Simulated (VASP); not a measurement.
# Na20In4TeO15 (a cell with a defect) in VASP: relaxation of the atoms with PBEsol

Aim: the relaxation of the atoms of Na20In4TeO15 (a cell with a defect) with PBEsol.

Everything below comes from runs of VASP 6.6.1. Logs are shortened: lines on timing, memory, paths and dates and some standing lists are left out, and cuts for length are marked.

### 1 The cell of the first run

The cell holds a defect, 40 atoms: a = 9.362 Å, b = 9.172 Å, c = 10.585 Å, α = 56.03°, β = 54.33°, γ = 69.65°.

### 2 Relaxation of the atoms, PBEsol

The input, INCAR:

```
ALGO     = Normal         # electronic algorithm
EDIFF    = 1E-6           # SCF threshold, eV
EDIFFG   = -0.02          # ionic threshold
ENCUT    = 520            # plane-wave cutoff, eV
GGA      = PS             # functional
IBRION   = 2              # ionic algorithm
ISIF     = 2              # what is computed and relaxed
ISMEAR   = 0              # smearing method
LASPH    = T              # aspherical terms in the spheres
LCHARG   = F              # write CHGCAR
LREAL    = Auto         
LWAVE    = F              # write WAVECAR
NCORE    = 4            
NELM     = 100            # most SCF steps
NSW      = 100            # ionic steps
PREC     = Accurate       # precision mode
SIGMA    = 0.01           # smearing width, eV
```

The input, KPOINTS:

```
Automatic mesh
0
Gamma
  1 1 1
  0.25 0.25 0.25
```

The input, POSCAR:

```
Na20In4TeO15
1.0
    0.0000000000      7.6018621900      5.4651511000
    7.3654373200      0.0000000000      5.4651511000
    7.3654373200      7.6018621900      0.0000000000
Na In O Te
20 4 15 1
Direct
    0.1051710300      0.1506036400      0.5890715400
    0.6051710300      0.6506036400      0.0890715400
    0.1551537900      0.5890715400      0.6506036400
    0.6551537900      0.0890715400      0.1506036400
    0.1524558900      0.6524558900      0.3475441100
    0.6524558900      0.1524558900      0.8475441100
    0.3475441100      0.8475441100      0.6524558900
    0.8475441100      0.3475441100      0.1524558900
    0.3448462100      0.9109284600      0.3493963600
    0.8448462100      0.4109284600      0.8493963600
    0.4109284600      0.8448462100      0.8948289700
    0.9109284600      0.3448462100      0.3948289700
    0.3948289700      0.3493963600      0.4109284600
    0.8948289700      0.8493963600      0.9109284600
    0.3493963600      0.3948289700      0.8448462100
    0.8493963600      0.8948289700      0.3448462100
    0.0890715400      0.6551537900      0.1051710300
    0.5890715400      0.1551537900      0.6051710300
    0.1506036400      0.1051710300      0.1551537900
    0.6506036400      0.6051710300      0.6551537900
    0.1103200300      0.1103200300      0.8896799700
    0.6103200300      0.6103200300      0.3896799700
    0.3896799700      0.3896799700      0.1103200300
    0.8896799700      0.8896799700      0.6103200300
    0.1255170300      0.8923588300      0.1076411700
    0.6255170300      0.3923588300      0.6076411700
    0.3923588300      0.6255170300      0.3744829700
    0.8923588300      0.1255170300      0.8744829700
    0.3299866000      0.0915587900      0.6700134000
    0.0915587900      0.3299866000      0.9084412100
    0.5915587900      0.8299866000      0.4084412100
    0.4084412100      0.1700134000      0.0915587900
    0.9084412100      0.6700134000      0.5915587900
    0.1700134000      0.4084412100      0.3299866000
    0.6700134000      0.9084412100      0.8299866000
    0.3744829700      0.6076411700      0.8923588300
    0.8744829700      0.1076411700      0.3923588300
    0.1076411700      0.8744829700      0.6255170300
    0.6076411700      0.3744829700      0.1255170300
    0.8299866000      0.5915587900      0.1700134000
```

Potentials or basis: VASP PAW PBE potentials, release 64 (Na_pv, In_d, O, Te).

The run is started by

```sh
cat potpaw_PBE.64/Na_pv/POTCAR potpaw_PBE.64/In_d/POTCAR potpaw_PBE.64/O/POTCAR potpaw_PBE.64/Te/POTCAR > POTCAR
mpirun -np 4 vasp_std > vasp.out
```

OUTCAR:

```text
EDIFF = 1E-6
   EDIFFG = -0.02
   ENCUT = 520
   GGA = PS
   IBRION = 2
   ISIF = 2
   ISMEAR = 0
   LASPH = T
   LREAL = Auto
   NELM = 100
   NSW = 100
   PREC = Accurate

 ion  position               nearest neighbor table
   1  0.105  0.151  0.589-  34 2.30  38 2.33  21 3.02
   2  0.605  0.651  0.089-  35 2.30  39 2.33  40 2.50  22 3.02
   3  0.155  0.589  0.651-  30 2.30  27 2.33  24 3.02
   4  0.655  0.089  0.151-  31 2.30  28 2.33  23 3.02
   5  0.152  0.652  0.348-  33 2.29  34 2.29  25 2.34  27 2.34
   6  0.652  0.152  0.848-  32 2.29  35 2.29  26 2.34  28 2.34
   7  0.348  0.848  0.652-  29 2.29  31 2.29  36 2.34  38 2.34
   8  0.848  0.348  0.152-  30 2.29  40 2.29  39 2.34  37 2.34
   9  0.345  0.911  0.349-  32 2.30  38 2.33  22 3.02
  10  0.845  0.411  0.849-  33 2.30  39 2.33  21 3.02
  11  0.411  0.845  0.895-  35 2.30  36 2.33  21 3.02
  12  0.911  0.345  0.395-  34 2.30  37 2.33  40 2.50  22 3.02
  13  0.395  0.349  0.411-  29 2.30  27 2.33  23 3.02
  14  0.895  0.849  0.911-  40 2.30  28 2.33  24 3.02
  15  0.349  0.395  0.845-  30 2.30  26 2.33  23 3.02
  16  0.849  0.895  0.345-  31 2.30  25 2.33  24 3.02
  17  0.089  0.655  0.105-  40 2.30  25 2.33  23 3.02
[... 11 lines left out ...]
  25  0.126  0.892  0.108-  21 2.09  16 2.33  17 2.33   5 2.34
  26  0.626  0.392  0.608-  22 2.09  15 2.33  18 2.33   6 2.34
  27  0.392  0.626  0.374-  22 2.09  13 2.33   3 2.33   5 2.34
  28  0.892  0.126  0.874-  21 2.09  14 2.33   4 2.33   6 2.34
  29  0.330  0.092  0.670-  21 2.07   7 2.29  18 2.30  13 2.30
  30  0.092  0.330  0.908-  21 2.07   8 2.29  15 2.30   3 2.30
  31  0.592  0.830  0.408-  22 2.07   7 2.29  16 2.30   4 2.30
  32  0.408  0.170  0.092-  23 2.07   6 2.29  19 2.30   9 2.30
  33  0.908  0.670  0.592-  24 2.07   5 2.29  20 2.30  10 2.30
  34  0.170  0.408  0.330-  23 2.07   5 2.29  12 2.30   1 2.30
  35  0.670  0.908  0.830-  24 2.07   6 2.29  11 2.30   2 2.30
  36  0.374  0.608  0.892-  23 2.09  20 2.33  11 2.33   7 2.34
  37  0.874  0.108  0.392-  24 2.09  19 2.33  12 2.33   8 2.34
  38  0.108  0.874  0.626-  24 2.09   9 2.33   1 2.33   7 2.34
  39  0.608  0.374  0.126-  23 2.09  10 2.33   2 2.33   8 2.34
  40  0.830  0.592  0.170-  22 2.07   8 2.29  17 2.30  14 2.30  12 2.50   2 2.50

  LATTYP: Found a face centered orthorhombic cell.
 ALAT       =    10.9303022000
 B/A-ratio  =     1.3477097312
 C/A-ratio  =     1.3909701765

  Lattice vectors:

 A1 = (   7.3654373200,   7.6018621900,   0.0000000000)
 A2 = (   0.0000000000,   7.6018621900,   5.4651511000)
 A3 = (   7.3654373200,   0.0000000000,   5.4651511000)

Analysis of symmetry for initial positions (statically):
=====================================================================
 Subroutine PRICEL returns:
 Original cell was already a primitive cell.

 Routine SETGRP: Setting up the symmetry group for a
 face centered orthorhombic supercell.

 Subroutine GETGRP returns: Found  2 space group operations
 (whereof  2 operations were pure point group operations)
 out of a pool of  8 trial point group operations.

The static configuration has the point symmetry C_1h.

Analysis of symmetry for dynamics (positions and initial velocities):
=====================================================================
 Subroutine PRICEL returns:
 Original cell was already a primitive cell.

 Routine SETGRP: Setting up the symmetry group for a
 face centered orthorhombic supercell.

 Subroutine GETGRP returns: Found  2 space group operations
 (whereof  2 operations were pure point group operations)
 out of a pool of  8 trial point group operations.

The dynamic configuration has the point symmetry C_1h.

 Subroutine INISYM returns: Found  2 space group operations
 (whereof  2 operations are pure point group operations),
 and found     1 'primitive' translations

----------------------------------------------------------------------------------------

                                     Primitive cell

  volume of cell :     611.9990

  direct lattice vectors                    reciprocal lattice vectors
     0.000000000  7.601862190  5.465151100    -0.067884632  0.065773358  0.091488779
     7.365437320  0.000000000  5.465151100     0.067884632 -0.065773358  0.091488779
     7.365437320  7.601862190  0.000000000     0.067884632  0.065773358 -0.091488779

  length of vectors
     9.362488200  9.171561670 10.584799274     0.131547157  0.131547157  0.131547157

[... 114 lines left out ...]
  0.000000  0.000000 -0.250000      4.000000
   k-points           NKPTS =      2   k-points in BZ     NKDIM =      2   number of bands    NBANDS=    172
   number of dos      NEDOS =    301   number of ions     NIONS =     40
   total plane-waves  NPLWV = 392000
   dimension x,y,z NGX =    70 NGY =   70 NGZ =   80
   dimension x,y,z NGXF=   140 NGYF=  140 NGZF=  160
   ions per type =              20   4  15   1
   NGX,Y,Z   is equivalent  to a cutoff of  12.43, 12.69, 12.56 a.u.
   NGXF,Y,Z  is equivalent  to a cutoff of  24.86, 25.38, 25.13 a.u.
 SYSTEM =  unknown system
   PREC   = accura    normal or accurate (medium, high low for compatibility)
   ISTART =      0    job   : 0-new  1-cont  2-samecut
   ICHARG =      2    charge: 1-file 2-atom 10-const
   ISPIN  =      1    spin polarized calculation?
   LNONCOLLINEAR =      F non collinear calculations
   LSORBIT =      F    spin-orbit coupling
   LASPH  =      T    aspherical Exc in radial PAW
   ENCUT  =  520.0 eV  38.22 Ry    6.18 a.u.  17.41 17.05 19.68*2*pi/ulx,y,z
   NELM   =    100;   NELMIN=  2; NELMDL= -5     # of ELM steps
   EDIFF  = 0.1E-05   stopping-criterion for ELM
   LREAL  =      T    real-space projection
   EDIFFG = -.2E-01   stopping-criterion for IOM
   NSW    =    100    number of steps for IOM
   IBRION =      2    ionic relax: 0-MD 1-quasi-New 2-CG
   NFREE  =      1    steps in history (QN), initial steepest desc. (CG)
   ISIF   =      2    stress and relaxation
   ISYM   =      2    0-nonsym 1-usesym 2-fastsym
   POTIM  = 0.5000    time-step for ionic-motion
   TEBEG  =    0.0;   TEEND  =   0.0 temperature during run
   PSTRESS=    0.0 pullay stress
   NELECT =     288.0000    total number of electrons
   NUPDOWN=      -1.0000    fix difference up-down
   EMIN   =  10.00;   EMAX   =-10.00  energy-range for DOS
   EFERMI =   0.00;   METHOD = LEGACY
   ISMEAR =     0;   SIGMA  =   0.01  broadening in eV -4-tet -1-fermi 0-gaus
   EFERMI_NEDOS =   21; number of points for ismear=-14 and -15
   IALGO  =     38    algorithm
   IMIX   =      4    mixing-type and parameters
     AMIX     =   0.40;   BMIX     =  1.00
     AMIX_MAG =   1.60;   BMIX_MAG =  1.00
  volume/ion in A,a.u.               =      15.30       103.25
  Fermi-wavevector in a.u.,A,eV,Ry     =   1.273372  2.406325 22.061537  1.621477
  Thomas-Fermi vector in A             =   2.406199
   LORBIT       =      0    0 simple, 1 ext, 2 COOP (PROOUT), +10 PAW based schemes
   GGA     = PS    functional components
   LHFCALC =     F    Hartree Fock is set to
   AEXX    =    0.0000 exact exchange contribution
   IVDW    =     0    specifies the selected vdW correction
   LEPSILON=     F    determine dielectric tensor
   LRPA    =     F    only Hartree local field effects (RPA)
 conjugate gradient relaxation of ions
 non-spin polarized calculation
 Gauss-broadening in eV      SIGMA  =   0.01
  energy-cutoff  :      520.00
  volume of cell :      612.00
 maximum number of plane-waves:     16464
 NGX is ok and might be reduce to    70
   NGX = 35   NGY = 35   NGZ = 39

--------------------------------------- Ionic step        1  -------------------------------------------

 number of electron     288.0000046 magnetization

 Free energy of the ion-electron system (eV)
  ---------------------------------------------------
  ext. energy  EPLUGINS =         0.00000000
  ---------------------------------------------------
  free energy    TOTEN  =      -167.21297239 eV

  energy without entropy =     -167.21297239  energy(sigma->0) =     -167.21297239

------------------------ aborting loop because EDIFF is reached ----------------------------------------

  FORCE on cell =-STRESS in cart. coord.  units (eV):
  Direction    XX          YY          ZZ          XY          YZ          ZX
  --------------------------------------------------------------------------------------
  -------------------------------------------------------------------------------------
  Total       36.3823352     22.9668231     30.5338535      0.0000000      0.0000000    -11.6901956
  in kB       95.2468130     60.1257916     79.9358322      0.0000000      0.0000000    -30.6042442
  external PRESSURE =      78.4361456 kB  Pullay stress =       0.0000000 kB
[... 203 lines left out ...]
  FREE ENERGIE OF THE ION-ELECTRON SYSTEM (eV)
  ---------------------------------------------------
  free  energy   TOTEN  =      -171.3283821526 eV

  energy  without entropy=     -171.3283821526  energy(sigma->0) =     -171.32838215

[... ionic steps 4 to 37 ...]

--------------------------------------- Ionic step       38  -------------------------------------------

 number of electron     287.9999998 magnetization

------------------------ aborting loop because EDIFF is reached ----------------------------------------
[... 143 lines left out ...]
--------------------------------------- Ionic step       40  -------------------------------------------

 number of electron     287.9999997 magnetization

 Free energy of the ion-electron system (eV)
  ---------------------------------------------------
  ext. energy  EPLUGINS =         0.00000000
  ---------------------------------------------------
  free energy    TOTEN  =      -174.49059507 eV

  energy without entropy =     -174.49059507  energy(sigma->0) =     -174.49059507

 E-fermi :   1.7543     XC(G=0):  -9.2045

 val. band max:        1.6714329538   @ k =   0.0000   0.0000  -0.2500
 cond. band min:       3.5441170256   @ k =   0.2500   0.2500   0.2500
 fundamental gap:      1.8726840717
 Fermi energy:         1.7543499694

 k-point     1 :       0.2500    0.2500    0.2500
  band No.  band energies     occupation
      1     -20.5471      2.00000
      2     -20.5446      2.00000
      3     -20.4417      2.00000
      4     -20.4373      2.00000
      5     -20.4330      2.00000
      6     -20.4162      2.00000
[... 148 lines left out ...]
    155       6.9331      0.00000
    156       7.0862      0.00000

 k-point     2 :       0.0000    0.0000   -0.2500
  band No.  band energies     occupation
      1     -20.5471      2.00000
      2     -20.5446      2.00000
      3     -20.4415      2.00000
      4     -20.4371      2.00000
      5     -20.4333      2.00000
      6     -20.4162      2.00000
[... 148 lines left out ...]
    155       6.8421      0.00000
    156       7.0738      0.00000
 [bands above 156 left out]

------------------------ aborting loop because EDIFF is reached ----------------------------------------

  FORCE on cell =-STRESS in cart. coord.  units (eV):
  Direction    XX          YY          ZZ          XY          YZ          ZX
  --------------------------------------------------------------------------------------
  -------------------------------------------------------------------------------------
  Total        8.6467563     14.6016260     12.4248862      0.0000000      0.0000000      2.9631283
  in kB       22.6366992     38.2261979     32.5276210      0.0000000      0.0000000      7.7572956
  external PRESSURE =      31.1301727 kB  Pullay stress =       0.0000000 kB
[... 55 lines left out ...]
  FREE ENERGIE OF THE ION-ELECTRON SYSTEM (eV)
  ---------------------------------------------------
  free  energy   TOTEN  =      -174.4905950655 eV

  energy  without entropy=     -174.4905950655  energy(sigma->0) =     -174.49059507

 reached required accuracy - stopping structural energy minimisation
```

Run time: 65 min. Hardware: 4 MPI ranks of Intel Xeon Platinum 8259CL at 2.50GHz (Skylake/Cascade Lake), shared host; peak memory 0.36 GiB.

Results:

```
Free energy                  : -174.4906 eV
Energy gained by relaxing    : 181.9 meV/atom
Ionic steps                  : 40
Pressure after relaxing      : 3.1 GPa
Largest force after relaxing : 0.014 eV/Å
Band gap on the k mesh       : 1.87 eV
```

Forces in eV/Å, atoms in the order of the input:
```
Na   0.001 -0.005  0.004
Na   0.001 -0.001 -0.001
Na   0.002 -0.002 -0.001
Na  -0.003 -0.005 -0.002
Na   0.001 -0.002 -0.001
Na   0.001  0.002 -0.001
Na  -0.007  0.000  0.008
Na  -0.007  0.000 -0.011
Na   0.001 -0.004 -0.001
Na   0.004  0.001 -0.003
Na   0.001  0.005  0.004
Na   0.001  0.001 -0.001
Na   0.000 -0.006 -0.001
Na  -0.002  0.004  0.004
Na   0.002  0.002 -0.001
Na  -0.003  0.005 -0.002
Na  -0.002 -0.004  0.004
Na   0.000  0.006 -0.001
Na   0.004 -0.001 -0.003
Na   0.001  0.004 -0.001
In   0.007  0.000  0.008
In  -0.003  0.000  0.000
In  -0.002 -0.009 -0.001
In  -0.002  0.009 -0.001
O    0.004  0.006 -0.002
O    0.002  0.003  0.001
O    0.002 -0.003  0.001
O    0.004 -0.006 -0.002
O   -0.010  0.000  0.010
O    0.010  0.000  0.002
O    0.007  0.000  0.003
O   -0.002 -0.001 -0.008
O   -0.002  0.001 -0.008
O   -0.001  0.004  0.001
O   -0.001 -0.004  0.001
O   -0.001  0.004  0.005
O   -0.006  0.000  0.002
O   -0.001 -0.004  0.005
O   -0.006  0.000  0.002
Te   0.002  0.000 -0.013
```

The path:
```csv
step,energy change (eV),largest force (eV/Å),pressure (GPa)
1,0.0000,16.7595,7.84
2,-3.3627,5.2598,5.29
3,-4.1154,4.4193,5.47
4,-6.1328,1.6114,4.14
5,-6.3383,1.7811,3.82
6,-6.3435,1.7311,3.84
7,-6.7062,0.4729,3.73
8,-6.7703,0.8638,3.75
9,-6.9308,0.6487,3.67
10,-6.9924,0.6680,3.64
11,-7.0929,0.2985,3.57
12,-7.1053,0.4429,3.55
13,-7.1771,0.3848,3.42
14,-7.1790,0.3802,3.39
15,-7.2135,0.2561,3.35
16,-7.2155,0.3410,3.35
17,-7.2367,0.1835,3.39
18,-7.2370,0.1982,3.41
19,-7.2467,0.1386,3.34
20,-7.2483,0.1968,3.30
21,-7.2545,0.0968,3.27
22,-7.2565,0.1066,3.24
23,-7.2566,0.0862,3.24
24,-7.2598,0.0738,3.25
25,-7.2622,0.0891,3.26
26,-7.2656,0.0558,3.25
27,-7.2671,0.1353,3.24
28,-7.2692,0.0990,3.22
29,-7.2709,0.0735,3.18
30,-7.2728,0.0526,3.16
31,-7.2735,0.1101,3.13
32,-7.2749,0.0543,3.12
33,-7.2752,0.0570,3.12
34,-7.2761,0.0256,3.12
35,-7.2763,0.0392,3.12
36,-7.2769,0.0202,3.11
37,-7.2770,0.0299,3.10
38,-7.2773,0.0299,3.10
39,-7.2773,0.0342,3.11
40,-7.2776,0.0140,3.11
```

Final structure:
```xyz
40
Lattice="0.0000 7.6019 5.4652 7.3654 0.0000 5.4652 7.3654 7.6019 0.0000" Properties=species:S:1:pos:R:3 pbc="T T T"
Na    5.4431    5.3765    1.5535
Na    5.4416    5.0049    6.7400
Na    9.2303    6.1502    4.0462
Na    1.6629    6.0501    3.9690
Na    7.4621    3.9044    4.3986
Na    7.4621   11.2993    4.3986
Na   11.0566    7.6019    6.4634
Na    3.2029    7.6019    5.9137
Na    9.2759    5.2353    6.8328
Na    9.3864   12.9041    6.8773
Na   12.8086    9.8272    7.0187
Na    5.4416   10.1988    6.7400
Na    5.6178    6.1696    4.1215
Na   13.0801   13.3481    9.8405
Na    9.2303    9.0535    4.0462
Na    9.0283    9.1536    9.4341
Na    5.7147    1.8556    4.3754
Na    5.6178    9.0341    4.1215
Na    2.0210    2.2996    1.4121
Na    9.2759    9.9685    6.8328
In    7.3748    7.6019    1.2210
In    7.3927    7.6019    6.6434
In    3.6737    3.8171    4.1924
In   11.0391   11.3866    9.6576
O     7.4648    1.8401    5.6733
O     7.4230    9.3592    5.5315
O     7.4230    5.8445    5.5315
O     7.4648   13.3637    5.6733
O     5.5998    7.6019    2.2977
O     9.1218    7.6019    2.2929
O     9.1437    7.6019    7.7419
O     1.9246    3.7714    3.1129
O     9.2901   11.4323    8.5781
O     5.5070    3.8840    3.2217
O    12.8724   11.3197    8.6869
O    11.0766    9.7611    5.4731
O     3.6443    9.6182    5.2397
O    11.0766    5.4427    5.4731
O     3.6443    5.5856    5.2397
Te    5.0005    7.6019    7.9884
```

Caveat: the PAW data sets were made with another functional, which shifts forces and pressure a little; spin-orbit coupling is left out, which moves the levels of the heavy elements.
